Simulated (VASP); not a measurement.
## A vacancy on the La site in a supercell of Lanthanum

How easily does a vacancy on the La site form in Lanthanum? The host is relaxed first, then a supercell is run with and without the defect. The start is a cell from a database of measured crystal structures.

Calculated with VASP 6.6.1; PBE; plane waves and PAW (La).

Most raw output is cut from this account.

**1. The host crystal**

It takes space group P6_3/mmc (No. 194, hexagonal). The conventional cell has a = 3.770 Å, b = 3.770 Å, c = 12.159 Å, α = 90.00°, β = 90.00°, γ = 120.00°. La has 12 La at 3.74 to 3.77 Å nearest. La has 12 La at 3.74 to 3.77 Å nearest.

**2. Relaxing the host crystal**

The later steps need the crystal at this functional's own lattice; a raised cutoff keeps the stress reliable while the cell changes.

Contents of INCAR:

```
SYSTEM = La
PREC = Accurate
ENCUT = 350
EDIFF = 1E-06
NELM = 120
ISMEAR = 1
SIGMA = 0.15
LREAL = .FALSE.
ALGO = Normal
GGA = PE
NBANDS = 28
LASPH = .TRUE.
LORBIT = 11
LWAVE = .FALSE.
LCHARG = .FALSE.
KPAR = 4
IBRION = 2
NSW = 40
ISIF = 3
EDIFFG = -0.02
POTIM = 0.4
```

Contents of POSCAR:

```
La
1.0
    3.7700000000      0.0000000000      0.0000000000
   -1.8850000000      3.2649157723      0.0000000000
    0.0000000000      0.0000000000     12.1590000000
La
4
Direct
    0.6666666667      0.3333333333      0.2500000000
    0.3333333333      0.6666666667      0.7500000000
    0.0000000000      0.0000000000      0.5000000000
    0.0000000000      0.0000000000      0.0000000000
```

Contents of KPOINTS:

```
Automatic mesh
0
Gamma
7 7 2
0 0 0
```

The projector-augmented-wave data sets are La (PBE family, release 64).

Started as:

```console
$ mpirun -np 4 vasp_std
```

The job ended after 34 s (4 MPI ranks of Intel Xeon Platinum 8488C (Sapphire Rapids), shared host; peak memory 0.89 GiB).

The k-mesh is coarse for a metal. The run keeps the 24 symmetry operations of its start, so it cannot find a distortion of lower symmetry.

The steps of the relaxation:

| step | energy less that of the first step (eV) | largest force (eV/Å) | pressure (GPa) | volume (Å³) |
| --- | --- | --- | --- | --- |
| 1 | 0.0000 | 0.0000 | -0.31 | 149.66 |
| 2 | -0.0021 | 0.0000 | -0.09 | 148.42 |
| 3 | -0.0024 | 0.0000 | 0.08 | 147.49 |
| 4 | -0.0024 | 0.0000 | 0.04 | 147.70 |
| 5 | -0.0026 | 0.0000 | 0.02 | 147.80 |

| conventional cell, symmetrised | before | after | change |
| --- | --- | --- | --- |
| a (Å) | 3.770 | 3.746 | -0.6 % |
| b (Å) | 3.770 | 3.746 | -0.6 % |
| c (Å) | 12.159 | 12.164 | +0.0 % |
| volume (Å³/atom) | 37.42 | 36.95 | -1.2 % |

Final coordinates:

```
La
1.0
     3.74570    0.00000    0.00000
    -1.87285    3.24387    0.00000
     0.00000    0.00000   12.16394
La
4
Direct
  0.66667 0.33333 0.25000
  0.33333 0.66667 0.75000
  0.00000 0.00000 0.50000
  0.00000 0.00000 0.00000
```

Numbers from this step:

* electronic cycles: 42
* electrons: 44
* free energy (TOTEN): -19.58 eV
* energy at zero smearing: -19.58 eV
* Fermi energy: 7.900 eV
* metallic: yes

The run ended after 5 ionic steps, 0.003 eV below its first step, once forces and stress met EDIFFG = -0.02.

**3. The supercell without the defect**

System of this step: Lanthanum. Symmetry: P6_3/mmc, No. 194, hexagonal system. Conventional cell: a = 3.746 Å, b = 3.746 Å, c = 12.164 Å, α = 90.00°, β = 90.00°, γ = 120.00°. La has 12 La at 3.73 to 3.75 Å nearest. Nearest to La lie 12 La at 3.73 to 3.75 Å.

The same cell, mesh and cutoff without the defect give the energy to subtract and, in a gapped host, the band edges to count from, so that most errors cancel.

Contents of INCAR:

```
SYSTEM = La
PREC = Normal
ENCUT = 300
EDIFF = 1E-05
NELM = 120
ISMEAR = 1
SIGMA = 0.2
LREAL = Auto
ALGO = Fast
GGA = PE
NBANDS = 232
LASPH = .TRUE.
LORBIT = 11
LWAVE = .FALSE.
LCHARG = .FALSE.
KPAR = 4
```

Contents of POSCAR:

```
La
1.0
   11.2371010728      0.0000000000      0.0000000000
   -5.6185505364      9.7316149938      0.0000000000
    0.0000000000      0.0000000000     12.1639394592
La
36
Direct
    0.2222222222      0.1111111111      0.2500000000
    0.2222222222      0.4444444444      0.2500000000
    0.2222222222      0.7777777778      0.2500000000
    0.5555555556      0.1111111111      0.2500000000
    0.5555555556      0.4444444444      0.2500000000
    0.5555555556      0.7777777778      0.2500000000
    0.8888888889      0.1111111111      0.2500000000
    0.8888888889      0.4444444444      0.2500000000
    0.8888888889      0.7777777778      0.2500000000
    0.1111111111      0.2222222222      0.7500000000
    0.1111111111      0.5555555556      0.7500000000
    0.1111111111      0.8888888889      0.7500000000
    0.4444444444      0.2222222222      0.7500000000
    0.4444444444      0.5555555556      0.7500000000
    0.4444444444      0.8888888889      0.7500000000
    0.7777777778      0.2222222222      0.7500000000
    0.7777777778      0.5555555556      0.7500000000
    0.7777777778      0.8888888889      0.7500000000
    0.0000000000      0.0000000000      0.5000000000
    0.0000000000      0.3333333333      0.5000000000
    0.0000000000      0.6666666667      0.5000000000
    0.3333333333      0.0000000000      0.5000000000
    0.3333333333      0.3333333333      0.5000000000
    0.3333333333      0.6666666667      0.5000000000
    0.6666666667      0.0000000000      0.5000000000
    0.6666666667      0.3333333333      0.5000000000
    0.6666666667      0.6666666667      0.5000000000
    0.0000000000      0.0000000000      0.0000000000
    0.0000000000      0.3333333333      0.0000000000
    0.0000000000      0.6666666667      0.0000000000
    0.3333333333      0.0000000000      0.0000000000
    0.3333333333      0.3333333333      0.0000000000
    0.3333333333      0.6666666667      0.0000000000
    0.6666666667      0.0000000000      0.0000000000
    0.6666666667      0.3333333333      0.0000000000
    0.6666666667      0.6666666667      0.0000000000
```

Contents of KPOINTS:

```
Automatic mesh
0
Gamma
4 4 3
0 0 0
```

Started as:

```console
$ mpirun -np 4 vasp_std
```

Run time: 16 min. Hardware: 4 MPI ranks; peak memory 3.5 GiB.

Numbers from this step:

```yaml
electronic_cycles: 73
electrons: 396
free_energy_toten: -175.7044 eV
energy_at_zero_smearing: -175.7288 eV
fermi_energy: 7.933 eV
```

The host is treated as a metal, as its relaxation found a gap under 0.3 eV or none, and only the neutral defect is run.

**4. Relaxing the defect**

System of this step: Lanthanum. The cell holds 35 atoms: 35 La. Cell: a = 11.237 Å, b = 11.237 Å, c = 12.164 Å, α = 90.0°, β = 90.0°, γ = 120.0°. It derives from La (Lanthanum). Nearest the centre at fractional (0.222, 0.111, 0.250): La31 at 3.73 Å, La22 at 3.73 Å, La21 at 3.73 Å, La30 at 3.73 Å, La27 at 3.73 Å, La18 at 3.73 Å, La1 at 3.75 Å, La2 at 3.75 Å.

The host is treated as a metal, since its gap is under 0.3 eV or closed. The run keeps 12 symmetry operations, which cuts the number of k-points but bars distortions that break them. The atoms relax at the host's fixed cell.

Contents of INCAR:

```
SYSTEM = La
PREC = Normal
ENCUT = 300
EDIFF = 1E-05
NELM = 120
ISMEAR = 1
SIGMA = 0.2
LREAL = Auto
ALGO = Fast
GGA = PE
NBANDS = 224
LASPH = .TRUE.
LORBIT = 11
LWAVE = .FALSE.
LCHARG = .TRUE.
KPAR = 4
IBRION = 2
NSW = 50
ISIF = 2
EDIFFG = -0.03
POTIM = 0.4
MAXMIX = 40
ISYM = 2
```

Contents of POSCAR:

```
La
1.0
   11.2371010728      0.0000000000      0.0000000000
   -5.6185505364      9.7316149938      0.0000000000
    0.0000000000      0.0000000000     12.1639394592
La
35
Direct
    0.2222222200      0.4444444400      0.2500000000
    0.2222222200      0.7777777800      0.2500000000
    0.5555555600      0.1111111100      0.2500000000
    0.5555555600      0.4444444400      0.2500000000
    0.5555555600      0.7777777800      0.2500000000
    0.8888888900      0.1111111100      0.2500000000
    0.8888888900      0.4444444400      0.2500000000
    0.8888888900      0.7777777800      0.2500000000
    0.1111111100      0.2222222200      0.7500000000
    0.1111111100      0.5555555600      0.7500000000
    0.1111111100      0.8888888900      0.7500000000
    0.4444444400      0.2222222200      0.7500000000
    0.4444444400      0.5555555600      0.7500000000
    0.4444444400      0.8888888900      0.7500000000
    0.7777777800      0.2222222200      0.7500000000
    0.7777777800      0.5555555600      0.7500000000
    0.7777777800      0.8888888900      0.7500000000
    0.0000000000      0.0000000000      0.5000000000
    0.0000000000      0.3333333300      0.5000000000
    0.0000000000      0.6666666700      0.5000000000
    0.3333333300      0.0000000000      0.5000000000
    0.3333333300      0.3333333300      0.5000000000
    0.3333333300      0.6666666700      0.5000000000
    0.6666666700      0.0000000000      0.5000000000
    0.6666666700      0.3333333300      0.5000000000
    0.6666666700      0.6666666700      0.5000000000
    0.0000000000      0.0000000000      0.0000000000
    0.0000000000      0.3333333300      0.0000000000
    0.0000000000      0.6666666700      0.0000000000
    0.3333333300      0.0000000000      0.0000000000
    0.3333333300      0.3333333300      0.0000000000
    0.3333333300      0.6666666700      0.0000000000
    0.6666666700      0.0000000000      0.0000000000
    0.6666666700      0.3333333300      0.0000000000
    0.6666666700      0.6666666700      0.0000000000
```

KPOINTS is that of step 3.

Started as:

```console
$ mpirun -np 4 vasp_std
```

It took 31 min on 4 MPI ranks; peak memory 3.5 GiB; 2.1 h of CPU time.

This run has no spin polarisation. Its electron count is odd, so without a moment it is a metal by construction. The run keeps the 12 symmetry operations of its start, so it cannot find a distortion of lower symmetry.

Relaxation path:

| step | energy less that of the first step (eV) | largest force (eV/Å) |
| --- | --- | --- |
| 1 | 0.0000 | 0.0897 |
| 2 | -0.0032 | 0.0733 |
| 3 | -0.0111 | 0.0511 |
| 4 | -0.0181 | 0.0268 |

The atoms that moved most (Å):

| atom | dx | dy | dz | length |
| --- | --- | --- | --- | --- |
| La3 | -0.019 | 0.029 | 0.000 | 0.035 |
| La4 | 0.015 | -0.031 | 0.000 | 0.035 |
| La2 | -0.035 | 0.002 | 0.000 | 0.035 |
| La8 | 0.035 | 0.002 | 0.000 | 0.035 |
| La1 | -0.015 | -0.031 | 0.000 | 0.035 |
| La6 | 0.019 | 0.029 | 0.000 | 0.035 |
| La30 | 0.001 | -0.001 | 0.024 | 0.024 |
| La21 | 0.001 | -0.001 | -0.024 | 0.024 |

Final coordinates:

```xyz
35
Lattice="11.2371 0.0000 0.0000 -5.6186 9.7316 0.0000 0.0000 0.0000 12.1639" Properties=species:S:1:pos:R:3 pbc="T T T"
La   -0.0152    4.2941    3.0410
La   -1.9074    7.5714    3.0410
La    5.5992    1.1100    3.0410
La    3.7609    4.2941    3.0410
La    1.8729    7.5690    3.0410
La    9.3836    1.1100    3.0410
La    7.4914    4.3252    3.0410
La    5.6531    7.5714    3.0410
La    0.0046    2.1599    9.1230
La   -1.8769    5.4041    9.1230
La   -3.7457    8.6556    9.1230
La    3.7411    2.1599    9.1230
La    1.8729    5.3903    9.1230
La   -0.0140    8.6584    9.1230
La    7.4914    2.1672    9.1230
La    5.6226    5.4041    9.1230
La    3.7597    8.6584    9.1230
La   -0.0009   -0.0005    6.0582
La   -1.8773    3.2465    6.0788
La   -3.7457    6.4825    6.0788
La    3.7466   -0.0005    6.0582
La    1.8729    3.2449    6.0582
La   -0.0059    6.4843    6.0648
La    7.4914    0.0069    6.0648
La    5.6230    3.2465    6.0788
La    3.7516    6.4843    6.0648
La   -0.0009   -0.0005    0.0238
La   -1.8773    3.2465    0.0031
La   -3.7457    6.4825    0.0031
La    3.7466   -0.0005    0.0238
La    1.8729    3.2449    0.0238
La   -0.0059    6.4843    0.0171
La    7.4914    0.0069    0.0171
La    5.6230    3.2465    0.0031
La    3.7516    6.4843    0.0171
```

This step gave:

```
electronic cycles       : 171
electrons               : 385
free energy (TOTEN)     : -169.2711 eV
energy at zero smearing : -169.2908 eV
Fermi energy            : 7.625 eV
```

Valence density in the ab plane at fractional z = 0.250, through the centre, with atoms of La within 0.45 Å of it. It is the smooth field of the valence electrons, not physical close to the nuclei.

Values in e/Å³, 13 rows by 16 columns, each cell a mean:
```
0.1 0.0 0.0 0.0 0.1 0.1 0.1 0.1 0.1 0.1 0.1 0.1 0.1 0.1 0.1 0.1
0.2 0.1 0.1 0.6 0.9 0.4 0.1 0.1 0.4 0.9 0.6 0.1 0.1 0.2 0.7 0.8
0.3 0.1 0.9 1.0 1.4 0.5 0.1 0.5 1.2 1.2 0.9 0.1 0.2 1.1 1.0 1.4
0.1 0.3 1.3 1.3 0.8 0.1 0.2 0.9 1.4 1.1 0.3 0.1 0.5 1.4 1.2 0.5
0.1 0.2 0.3 0.3 0.1 0.1 0.1 0.3 0.3 0.2 0.1 0.1 0.2 0.3 0.2 0.1
0.2 0.1 0.1 0.2 0.4 0.2 0.1 0.1 0.2 0.4 0.3 0.1 0.1 0.1 0.4 0.5
0.3 0.1 0.5 1.2 1.5 0.5 0.1 0.3 1.1 1.4 1.0 0.2 0.2 0.9 1.2 1.4
0.1 0.3 1.3 1.1 1.1 0.2 0.1 0.9 1.3 1.2 0.5 0.1 0.5 1.5 1.1 0.8
0.1 0.2 0.7 0.6 0.2 0.1 0.1 0.5 0.8 0.3 0.1 0.1 0.3 0.7 0.5 0.1
0.1 0.1 0.1 0.0 0.0 0.0 0.0 0.1 0.1 0.2 0.2 0.1 0.1 0.1 0.2 0.2
0.3 0.1 0.0 0.0 0.0 0.0 0.0 0.1 0.8 1.3 0.9 0.2 0.1 0.5 1.2 1.3
0.2 0.0 0.0 0.0 0.0 0.0 0.1 0.8 1.2 1.2 0.7 0.1 0.3 1.4 0.9 1.2
0.1 0.0 0.0 0.0 0.0 0.0 0.1 0.7 1.1 0.6 0.2 0.1 0.4 1.1 0.9 0.2
```
Columns run along a (11.2 Å), rows up along b (11.2 Å). Atoms in or near the plane, at fractional coordinates: La at (0.22, 0.44), La at (0.22, 0.78), La at (0.56, 0.11), La at (0.56, 0.44), La at (0.56, 0.78), La at (0.89, 0.11), La at (0.89, 0.44), La at (0.89, 0.78).

The run ended after 4 ionic steps, 0.018 eV below its first step, once the forces on the free atoms met EDIFFG = -0.03.

The 12 first neighbours (La) lie 3.74 Å from the site in the perfect crystal and 3.72 Å on average after the relaxation (-0.5 %).

**5. Putting the energies together**

This step: point defect, PBE; plane waves and PAW (VASP 6.6.1).

This step runs nothing: it gathers the runs above.

Numbers from this step:

| Quantity | Value |
| --- | --- |
| formation energy of the neutral defect | 1.557 eV |

Formation energy:

| formation energy (eV) | largest move (Å) |
| --- | --- |
| 1.557 | 0.03462 |

E_f is E(defect cell) less E(perfect cell), corrected for the atoms exchanged with their references.

References, in eV an atom: La -4.881 (the host). They were run at the supercell's cutoff and functional, without U, and count each element from its own phase.

**6. What came out**

| Quantity | Value |
| --- | --- |
| formation energy at charge 0 | 1.557 eV |

What this shows: A vacancy on the La site costs 1.56 eV, with every exchanged atom at the energy of its element. The 12 first neighbours (La) lie 3.74 Å from the site in the perfect crystal and 3.72 Å on average after the relaxation (-0.5 %). With metallic smearing the value can move by tenths of an eV with the k mesh. The supercell of 36 atoms is small, so interactions between images remain.

[Lines on the potential files, build, host, timing and source positions are cut from VASP's logs without a mark.]

[Logs are printed without paths, hosts, clocks, repeated set-up lines and the standing remarks that a program may print on its own settings, such as how far it seeks lower states.]

[Hosts, paths, dates, database ids (printed as entryN), source tags and the programs' standing remarks are cut or masked in the printed files.]

[Runs that stopped without an error message from VASP are left out.]

[In band tables of VASP the shares of atoms and orbitals are scaled to a sum of 1 inside the atoms' spheres.]
